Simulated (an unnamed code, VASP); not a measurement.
**Cross-check of Cr (Chromium) between VASP and the unnamed code**

Wanted: the spread between two codes on one cell, functional and k mesh. The cell comes out of the VASP series on this material, whose earlier steps may have relaxed, scaled or displaced it; both programs get it as it stands.

Main program and level: unnamed code; plane waves, with VASP 6.6.1 beside it; relaxation of cell and atoms at PBE.

## Step 1: The starting structure

Symmetry: Im-3m, No. 229, cubic system. Conventional cell: a = 2.844 Å, b = 2.844 Å, c = 2.844 Å, α = 90.00°, β = 90.00°, γ = 90.00°. Cr has 8 Cr at 2.46 Å nearest.

## Step 2: unnamed code: relaxation of cell and atoms, PBE

The unnamed code runs on its default PAW (the set named soft_2) files.

The relaxed volume is the usual yardstick between codes: its relative difference is about their pressure difference at one cell divided by the bulk modulus.

Input file input.yaml:

```yaml
crystal:
  lattice:
    - [-1.4218431687, 1.4218431687, 1.4220016326]
    - [1.4218431687, -1.4218431687, 1.4220016326]
    - [2.8446379207, 2.8446379207, -2.8440032652]
  atoms:
    - { symbol: Cr, position: [0.0, 0.0, 0.0], spin: 3.0 }
    - { symbol: Cr, position: [0.0, 0.0, 0.5], spin: -3.0 }
hamiltonian:
  xc: pbe
  pseudopotentials: { kind: paw }
magnetization:
  spin_polarized: true
kpoints:
  mp_grid: { grid: [22, 22, 22] }
scf:
  occupations: { method: methfessel_paxton, width: 0.15 }
relax:
  f_tol: 0.01
  max_steps: 60
  cell: { stress_tol: 0.05 }
output:
  forces: true
  stress: true
  write_density: true
  write_potential: true
  elf: true
  volumetric_format: npy
```

On the command line:

```console
dft run input.yaml --threads 4 --pin off --max-ram 9216MiB --backend cpu --events-out ev --progress --plain --runs-dir out
```

Numbers of over 12 decimals in the logs are rounded to 6 here.

Output:

```text
Engine: dft, x86_64-unknown-linux-gnu
Pseudopotentials: kind: paw
Pseudopotential: Cr, paw, valence charge 14, recommended cutoff 420 eV (normal), Cr.paw
Functional definition: PBE
  parameter kappa = 0.804
  parameter beta = 0.066725
  exchange = pbe_x(kappa = kappa, mu = beta*pi^2/3)
  correlation = pbe_c(beta = beta)
Crystal: 2 atoms, lattice volume = 23.006 Å³
Basis set: ecut = 420 eV, 459 PW (Γ), exchange–correlation on 36×36×72 points (8 copies of the dense FFT grid, shifted against one another)
Bands: 21, of which v1, the nominal top of the filled ones, is band 14 counted from 1 (13 counted from 0)
Symmetry: 8 space group operations
Space group: Cmmm (ITA 65), of the structure as read, at distance tolerance 2.8e-5 Å
Magnetic group: BNS 65.490 (UNI 588), of the structure as read, at distance tolerance 2.8e-5 Å
k-points: 1596 of 10648
Non-local potential: Cr, projectors of the file, l = 0: 3, l = 1: 2, l = 2: 3, l = 3: 1
PAW form: soft (Blöchl's): semilocal exchange-correlation on the pseudo side does not see the compensation charge
PAW one-centre angular grid: Cr, 590 points (default); XC on 64 Gauss nodes
Initial density: superposition of atomic densities (chi_scale 0.1, normalization cell)
Starting moments: Σ|m| = 6 μB on 2 of 2 sites
Starting magnetic order: antiferromagnet; a translation exchanges its spin sublattices: spin-degenerate at every k-point
Initial wavefunctions: pseudopotential atomic-orbital guess
Functional: x = pbe(κ = 0.804, μ = 0.219515), c = pbe(β = 0.066725)
SCF iter   1: F=—  HF=-6757.424551 eV  |F-HF|=—  |Δ(HF+E_count)|=         —  Δρ=1.33e-1 (↑1.33e-1 ↓1.33e-1)  dr2=8.43e0  dr2_m=1.39e0  M=0.000 μB ∫|m|=3.660 μB  β_m=0.30  ethr=3.10e-3  ⟨swp⟩=4.1  Hψ=114446  notcnv=0
Mixer restart at iter 1: flushing history
preconditioner: auto → none  [metal: Δε(μ)=0.003 eV  Ē_g=7.503 eV  σ=0.150 eV  W_gap=0.01  n_scr=6 (ndim 8)  ℏωp=26.8 eV  f_vac=0.000  D(μ)=1.27/eV (n_scr^D=18)  sad-step TF]
SCF iter   2: F=—  HF=-6755.142600 eV  |F-HF|=—  |Δ(HF+E_count)|=    2.28e0  Δρ=8.03e-2 (↑8.03e-2 ↓8.03e-2)  dr2=2.83e0  dr2_m=6.18e-1  M=0.000 μB ∫|m|=3.614 μB  β_m=0.50  ethr=3.10e-3  ⟨swp⟩=2.4  Hψ=73626  notcnv=0  defer=1987
SCF iter   3: F=—  HF=-6754.619109 eV  |F-HF|=—  |Δ(HF+E_count)|=   5.23e-1  Δρ=3.23e-2 (↑3.23e-2 ↓3.23e-2)  dr2=5.48e-2  dr2_m=1.95e-1  M=0.000 μB ∫|m|=3.139 μB  β_m=0.75  ethr=3.10e-3  ⟨swp⟩=2.3  Hψ=61126  notcnv=0  defer=1987
SCF iter   4: F=—  HF=-6755.758174 eV  |F-HF|=—  |Δ(HF+E_count)|=         —  Δρ=9.81e-2 (↑9.81e-2 ↓9.81e-2)  dr2=1.45e-1  dr2_m=1.98e0  M=0.000 μB ∫|m|=0.899 μB  β_m=0.75  ethr=1.96e-4  ⟨swp⟩=2.0  Hψ=74577  notcnv=0  defer=2032
Mixer restart at iter 4: flushing history
SCF iter   5: F=—  HF=-6755.578728 eV  |F-HF|=—  |Δ(HF+E_count)|=   1.79e-1  Δρ=4.35e-2 (↑4.35e-2 ↓4.35e-2)  dr2=2.33e-1  dr2_m=3.22e-1  M=0.000 μB ∫|m|=0.573 μB  β_m=0.87  ethr=1.96e-4  ⟨swp⟩=2.4  Hψ=66176  notcnv=1  defer=2032
SCF iter   6: F=—  HF=-6755.955426 eV  |F-HF|=—  |Δ(HF+E_count)|=   3.77e-1  Δρ=4.76e-2 (↑4.76e-2 ↓4.76e-2)  dr2=1.21e0  dr2_m=7.95e-2  M=0.000 μB ∫|m|=0.165 μB  β_m=0.66  ethr=1.96e-4  ⟨swp⟩=2.1  Hψ=77925  notcnv=0  defer=1929
SCF iter   7: F=—  HF=-6755.478907 eV  |F-HF|=—  |Δ(HF+E_count)|=   4.77e-1  Δρ=5.47e-3 (↑5.47e-3 ↓5.47e-3)  dr2=1.12e-4  dr2_m=6.25e-3  M=0.000 μB ∫|m|=0.079 μB  β_m=0.83  ethr=1.96e-4  ⟨swp⟩=2.6  Hψ=73871  notcnv=0  defer=1999
SCF iter   8: F=—  HF=-6755.478778 eV  |F-HF|=—  |Δ(HF+E_count)|=   1.29e-4  Δρ=4.02e-4 (↑4.02e-4 ↓4.02e-4)  dr2=3.69e-6  dr2_m=3.01e-5  M=0.000 μB ∫|m|=0.003 μB  β_m=0.92  ethr=4.00e-7  ⟨swp⟩=2.1  Hψ=64027  notcnv=0  defer=1996
SCF iter   9: F=—  HF=-6755.478784 eV  |F-HF|=—  |Δ(HF+E_count)|=   5.52e-6  Δρ=1.33e-4 (↑1.33e-4 ↓1.33e-4)  dr2=9.02e-7  dr2_m=3.42e-6  M=0.000 μB ∫|m|=0.001 μB  β_m=0.95  ethr=1.32e-8  ⟨swp⟩=2.0  Hψ=56153  notcnv=0  defer=1996
SCF iter  10: F=—  HF=-6755.470490 eV  |F-HF|=—  |Δ(HF+E_count)|=         —  Δρ=1.14e-4 (↑1.14e-4 ↓1.14e-4)  dr2=5.57e-6  dr2_m=1.18e-8  M=0.000 μB ∫|m|=0.000 μB  β_m=0.95  ethr=3.22e-9  ⟨swp⟩=2.2  Hψ=51823  notcnv=0  defer=1996
Mixer restart at iter 10: flushing history
iteration 10: the input's own smearing fills from here on; a Gaussian of 0.15 eV has filled iterations ahead of it
SCF iter  11: F=—  HF=-6755.470493 eV  |F-HF|=—  |Δ(HF+E_count)|=   2.59e-6  S|Δr|=    0.00e0  Δρ=1.37e-4 (↑1.37e-4 ↓1.37e-4)  dr2=1.23e-5  dr2_m=3.64e-9  M=0.000 μB ∫|m|=0.000 μB  β_m=0.70  ethr=3.22e-9  ⟨swp⟩=2.8  Hψ=58307  notcnv=0  defer=1996
SCF iter  12: F=—  HF=-6755.470489 eV  |F-HF|=—  |Δ(HF+E_count)|=   3.72e-6  S|Δr|=    0.00e0  Δρ=3.16e-5 (↑3.16e-5 ↓3.16e-5)  dr2=5.78e-7  dr2_m=3.42e-9  M=0.000 μB ∫|m|=0.000 μB  β_m=0.65  ethr=3.22e-9  ⟨swp⟩=2.5  Hψ=56138  notcnv=0  defer=1996
SCF iter  13: F=—  HF=-6755.470489 eV  |F-HF|=—  |Δ(HF+E_count)|=   1.50e-7  S|Δr|=    0.00e0  Δρ=5.25e-6 (↑5.25e-6 ↓5.25e-6)  dr2=7.83e-9  dr2_m=1.74e-9  M=0.000 μB ∫|m|=0.000 μB  β_m=0.67  ethr=3.57e-10  ⟨swp⟩=4.9  Hψ=154338  notcnv=0
SCF iter  14: F=—  HF=-6755.470489 eV  |F-HF|=—  |Δ(HF+E_count)|=  3.64e-11  S|Δr|=    0.00e0  Δρ=2.07e-6 (↑2.07e-6 ↓2.07e-6)  dr2=1.90e-11  dr2_m=8.96e-10  M=0.000 μB ∫|m|=0.000 μB  β_m=0.84  ethr=2.80e-11  ⟨swp⟩=5.6  Hψ=119856  notcnv=0
SCF iter  15: F=—  HF=-6755.470489 eV  |F-HF|=—  |Δ(HF+E_count)|=   1.07e-9  S|Δr|=    0.00e0  Δρ=5.44e-7 (↑5.44e-7 ↓5.44e-7)  dr2=9.52e-12  dr2_m=5.92e-11  M=0.000 μB ∫|m|=0.000 μB  β_m=0.92  ethr=1.00e-12  ⟨swp⟩=5.1  Hψ=118039  notcnv=0
SCF iter  16: F=-6755.470489 eV  HF=-6755.470489 eV  |F-HF|=7.28e-12  |Δ(HF+E_count)|=  6.64e-11  S|Δr|=    0.00e0  Δρ=1.69e-7 (↑1.69e-7 ↓1.69e-7)  dr2=9.42e-13  dr2_m=5.63e-12  M=0.000 μB ∫|m|=0.000 μB  ethr=1.00e-12  ⟨swp⟩=4.5  Hψ=97066  notcnv=0
WARN: the starting moments were not kept: the SCF closed with an absolute magnetisation of 4.1e-6 μB, where they sum to 6 μB in size (2 sites). That is at most 0.1 of that sum. Measured as dr2_m measures the in/out step, that magnetisation stands 5.8e-12 eV from none, at or under the dr2_threshold of 1.0e-7 eV: it is no larger than a step whose dr2_m would equal this threshold. The system may hold no moment; this SCF [...]
SCF 1 converged in 16 iterations: F = -6755.470489 eV  dr2 = 9.42e-13
  greatest PAW one-centre occupation: 1.000 electrons in one spin orbital (limit 2), on the Cr atom at site 1 (counted from 0), in its partial waves of l = 0
relax step   1: F+E_penalty+E_count = -6755.47048868 eV  Δ(F+E_penalty+E_count) = +0.000e0 eV  max|allowed force component| = 0.000e0 eV/Å  Δτ_max = 0.0000 Å  P = +1.089 GPa  Ω = 23.006 Å³  (16 SCF iters, accepted)
[...]
relax step   2: F+E_penalty+E_count = -6755.47075805 eV  Δ(F+E_penalty+E_count) = -2.694e-4 eV  max|allowed force component| = 0.000e0 eV/Å  Δτ_max = 0.0000 Å  P = +0.192 GPa  Ω = 23.085 Å³  energy of the carried Pulay correction = -4.694e-5 eV  (8 SCF iters, dr2 threshold 2.00e-7 eV, accepted)
[...]
relax step   3: F+E_penalty+E_count = -6755.47075865 eV  Δ(F+E_penalty+E_count) = -6.025e-7 eV  max|allowed force component| = 0.000e0 eV/Å  Δτ_max = 0.0000 Å  P = +0.001 GPa  Ω = 23.102 Å³  energy of the carried Pulay correction = -5.707e-5 eV  (7 SCF iters, dr2 threshold 1.22e-7 eV, accepted)
[...]
relax step   4: F+E_penalty+E_count = -6755.47081229 eV  Δ(F+E_penalty+E_count) = -5.364e-5 eV  max|allowed force component| = 0.000e0 eV/Å  Δτ_max = 0.0000 Å  P = +0.002 GPa  Ω = 23.102 Å³  stress off target by 2.11e-2 GPa  SCF on the basis re-selected at this cell (its energy is not comparable with the rows above)  (4 SCF iters)
basis re-selected at this cell: Δ(F+E_penalty+E_count) = -5.364e-5 eV, ΔP = +0.002 GPa vs the last step (what re-selecting the basis moved, of the pressure what is left beyond the Pulay correction that the steps carried, after the strain that the cell walked since its last selection, with what the two solves' SCF thresholds leave and, on support functions, any second-order correction that the steps lacked; it is no measure of the basis error at this ecutwfc). This SCF's stress stands 2.11e-2 GPa from its target on what of the cell is left free (relax.cell.stress_tol is 5.00e-2 GPa) and its largest allowed force component is 0.00e0 eV/Å (relax.f_tol is 1.00e-2 eV/Å): [rest of the remark cut]
SCF converged after 4 iterations
Stability not checked: this state was not tested for a lower state beside it, because cold or Methfessel-Paxton smearing, or corrected tetrahedra, fill the levels in a way that the test cannot read (fill_not_monotonic; see scf.lower_state_search)
Magnetization: 0.0000 μB (14.0000 up, 14.0000 down)
Absolute magnetization: 0.0000 μB (∫|ρ↑−ρ↓|, with the PAW one-centre terms)
Spin contamination: 0.0000 ħ² per cell (⟨S²⟩ above its minimum at these occupations)
Per-site moments (μB) at R_I (Å): [(5.367132138360537e-7, 1.017225), (-5.367132138360537e-7, 1.017225)]
Free energy (F): -6755.470812 eV
Harris-Foulkes:  -6755.470812 eV  (|F-HF|=1.82e-12)
Internal energy: -6755.469977 eV  (E = F + TS)
E sigma→0 (E₀):  -6755.470603 eV
Entropy (-TS):   -0.000836 eV (-0.418 meV/atom)
Fermi energy:    19.455175 eV
Step filling:    the computed levels leave a gap of 0.0002 eV = 0.0 smearing widths at the electron count; against every level under it full and every level over it empty, smearing changes F+E_penalty+E_count by -0.779 meV and its σ→0 estimate by -0.570 meV
--- Per-component energies (eV) ---
  E_band       = -288.979704
  E_kinetic    = 686.858309
  E_local      = -2348.951328  (includes V_loc(G=0)·N_el)
  E_nonlocal   = 156.667410
  E_hartree    = 1026.219790
  E_xc         = -280.571663
  E_vxc        = -358.014394  (∫ρ·V_xc dr)
  E_paw        = -2389.344426  (= ΣΔE_a)
  E_vpaw       = -477.979924  (= ΣTr[D̂ρ^β])
  E_aug_tail   = 0.000607  (compensation charges beyond the density's cutoff)
  E_ewald      = -3606.348675
  E_smearing   = -0.000836  (= −TS)
  E_closure    = -0.000000  (closes the sum)
  Σ components = -6755.470812   (vs F -6755.470812, Δ=0.00e0)
--- Forces (eV/Å), atoms counted from 1 ---
  atom   1  Cr     0.00000000     0.00000000     0.00000000
  atom   2  Cr    -0.00000000     0.00000000    -0.00000000
  max |Σ_I F_I| component: 7.57e-29 eV/Å
--- Stress (GPa, compression-positive) ---
        0.004081       0.017031      -0.000000
        0.017031       0.004081      -0.000000
       -0.000000      -0.000000      -0.001071
  P = ⅓ Tr σ = 0.0024 GPa (0.024 kbar)
--- Band table (eV; the first three rows and the last of 3192) ---
  k-point 0 ↑: bands = [... 10 lower, 16.9764, 18.5290, 18.5314, 18.5350, 20.5195, 20.5986, 20.5995, 20.5996, ... 3 higher]
  k-point 1 ↑: bands = [... 10 lower, 16.9834, 18.5201, 18.5302, 18.5506, 20.4238, 20.5882, 20.6002, 20.6258, ... 3 higher]
  k-point 2 ↑: bands = [... 10 lower, 17.0044, 18.4935, 18.5259, 18.5971, 20.2171, 20.5579, 20.6022, 20.6350, ... 3 higher]
  k-point 1595 ↓: bands = [... 10 lower, 16.6334, 16.6334, 18.9498, 18.9498, 19.8291, 19.8291, 22.1072, 22.1072, ... 3 higher]
--- Relaxed structure (3 steps of the walk, 3 accepted, 1 SCFs on fresh bases) ---
  F+E_penalty+E_count = -6755.47081229 eV   max|allowed force component| = 0.000e0 eV/Å   (the final SCF, on the basis selected at the relaxed cell)
  cell:  # Å, volume = 23.1020 Å³
    - [-1.423642, 1.423642, 1.423953]
    - [1.423642, -1.423642, 1.423953]
    - [2.849007, 2.849007, -2.847907]
  atoms:
    - { symbol: Cr, position: [0.0, 0.0, 0.0] }
    - { symbol: Cr, position: [0.0, 0.0, 0.5] }
```

Elapsed: 1.9 min, on 4 threads of Intel Xeon Platinum 8375C at 2.90GHz (Ice Lake), shared host; peak memory 1.4 GiB.

(Part 1 of 2 ends here.)

[Lines on the potential files, build, host, timing and source positions are cut from VASP's logs without a mark.]

[Logs are printed without paths, hosts, clocks, repeated set-up lines and the standing remarks that a program may print on its own settings, such as how far it seeks lower states.]

[Hosts, paths, dates, database ids (printed as entryN), source tags and the programs' standing remarks are cut or masked in the printed files.]
